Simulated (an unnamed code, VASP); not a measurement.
One calculation of CrN2, two programs

INCAR

```
SYSTEM = CrN2
  PREC = Accurate
  ENCUT = 520
  EDIFF = 1E-7
  ISMEAR = -1
  SIGMA = 0.05
  LREAL = .False.
  LASPH = .True.
  NELM = 100
  ALGO = Normal
  ISIF = 2
  LWAVE = .False.
  LCHARG = .True.
  ISPIN = 2
  MAGMOM = 3 3 0 0 0 0
  LORBIT = 11
  LMAXMIX = 4
  GGA = PE
  LELF = .True.
  LVHAR = .True.
  NBANDS = 35
```

File KPOINTS:

```
regular mesh
0
Gamma
  7 6 10
  0 0 0
```

File POSCAR:

```
CrN2
1.0
    3.9017860000      0.0000000000      0.0000000000
    0.0000000000      4.8095120000      0.0000000000
    0.0000000000      0.0000000000      2.7841700000
Cr N
2 4
Direct
   -0.0035960000      0.0086070000      0.0156060000
    0.4969750000      0.5086110000      0.4907700000
    0.8613350000      0.5905820000     -0.0056250000
    0.1260710000      0.4144760000     -0.0079130000
    0.3610540000      0.9124440000      0.4867560000
    0.6413560000      0.0859200000      0.4839660000
```

Contents of input.yaml:

```yaml
crystal:
  lattice:
    - [3.901786, 0.0, 0.0]
    - [0.0, 4.809512, 0.0]
    - [0.0, 0.0, 2.78417]
  atoms:
    - { symbol: Cr, position: [-0.003596, 0.008607, 0.015606], spin: 3.0 }
    - { symbol: Cr, position: [0.496975, 0.508611, 0.49077], spin: 3.0 }
    - { symbol: "N", position: [0.861335, 0.590582, -0.005625] }
    - { symbol: "N", position: [0.126071, 0.414476, -0.007913] }
    - { symbol: "N", position: [0.361054, 0.912444, 0.486756] }
    - { symbol: "N", position: [0.641356, 0.08592, 0.483966] }
hamiltonian:
  xc: pbe
  pseudopotentials: { kind: paw }
magnetization:
  spin_polarized: true
kpoints:
  mp_grid: { grid: [7, 6, 10] }
scf:
  occupations: { method: fermi_dirac, width: 0.05 }
output:
  forces: true
  stress: true
  eigenvalues: true
  write_density: true
  write_potential: true
  elf: true
  volumetric_format: npy
```

Change from the starting cell: atoms moved at random, drawn with an rms of 0.05 Å.

Alike in both runs: task single point; functional PBE; k mesh 7 × 6 × 10; occupations fermi-dirac, width 0.05 eV; collinear spin, ferromagnetic start.

|  | VASP | unnamed code |
| --- | --- | --- |
| version | VASP 6.6.1 | unnamed code |
| potentials or method | VASP PAW PBE potentials, release 64 (Cr_pv, N) | unnamed-code PAW |
| plane-wave cutoff (eV) | 520 | 420 |
| valence electrons in the cell | 44 | 48 |

```csv
,VASP,unnamed code,unnamed code less VASP
gap on the k mesh at the Fermi level (eV),none,none,-
pressure (GPa),-0.3,-0.6,-0.35
largest component of the traceless stress (GPa),1.98,1.95,-0.032
rms of the force components (eV/Å),0.377,0.373,-0.0041
net moment per atom (μB),0.70,0.70,0.000
size of the moment on the site where the two differ most (μB),2.14,1.77,-0.374
```

Site moments also hang on the region over which each program counts them. Atom by atom the forces differ by 0.010 eV/Å (rms over components). A gap of «none» marks a metal or a gap that the smearing closes. The two sets of potentials don't hold the same shells in valence.

Caveats: only a ferromagnetic start was run, and an antiferromagnetic order may lie lower in energy; the pressure holds a Pulay correction of +0.7 GPa for the finite cutoff (unnamed code).

Run times:

|  | VASP | unnamed code |
| --- | --- | --- |
| wall time | not given | 203 s |
| run on | 1 core | 2 threads |
| processor | Intel Xeon Platinum 8488C (Sapphire Rapids) | Intel Xeon at 2.5 GHz (Skylake/Cascade Lake) |
| launch command | `mpirun -np 1 vasp_std > vasp.out` | `dft run input.yaml --threads 2 --pin off --max-ram 5120MiB --backend cpu --events-out ev --progress --plain --runs-dir out` |

Each run was timed once on a shared host, so it is rough. A time includes anything else that the run computed. The unnamed code was a development build. These times show the scale of the cost.
